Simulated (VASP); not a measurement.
## HfTaN2: equation of state with PBE

HfTaN2:

```
Ta Hf N
1.0
     1.58632    0.91586    5.13439
    -1.58632    0.91586    5.13439
     0.00000   -1.83172    5.13439
Ta Hf N
1 1 2
Cartesian
  0.0000 0.0000 7.7016
  0.0000 0.0000 0.0000
  0.0000 0.0000 11.5478
  0.0000 0.0000 3.8554
```

The cell comes from a database or a generator and needn't be the stable form of this composition.

```json
{
 "Program": "VASP 6.6.1",
 "Task": "equation of state",
 "Functional": "PBE",
 "Potentials or basis": "VASP PAW PBE potentials, release 64 (Ta_pv, Hf_pv, N)",
 "Cutoff": "520 eV",
 "k mesh": "10 × 10 × 10",
 "Occupations": "fermi-dirac, width 0.05 eV",
 "Spin": "no spin polarisation"
}
```

- Equilibrium volume: 11.19 Å³/atom
- Bulk modulus at fixed shape and positions: 299 GPa
- Pressure derivative of the bulk modulus: 4.4

Energy against volume, from the lowest point:
```csv
volume (Å³/atom),energy (meV/atom)
10.518,42.55
10.742,18.33
10.965,4.49
11.189,0.00
11.413,3.87
11.637,15.27
11.861,33.40
```

All runs of the series together: 23 min on 1 thread of Intel(R) Xeon(R) 6975P-C (Granite Rapids), with other jobs on the host.

Caveat: the cell was scaled at fixed shape and fractional positions, which overstates the stiffness of a crystal with free parameters, most of all of layers and chains. The run has no spin-orbit coupling, so splittings on Hf, Ta are missing.
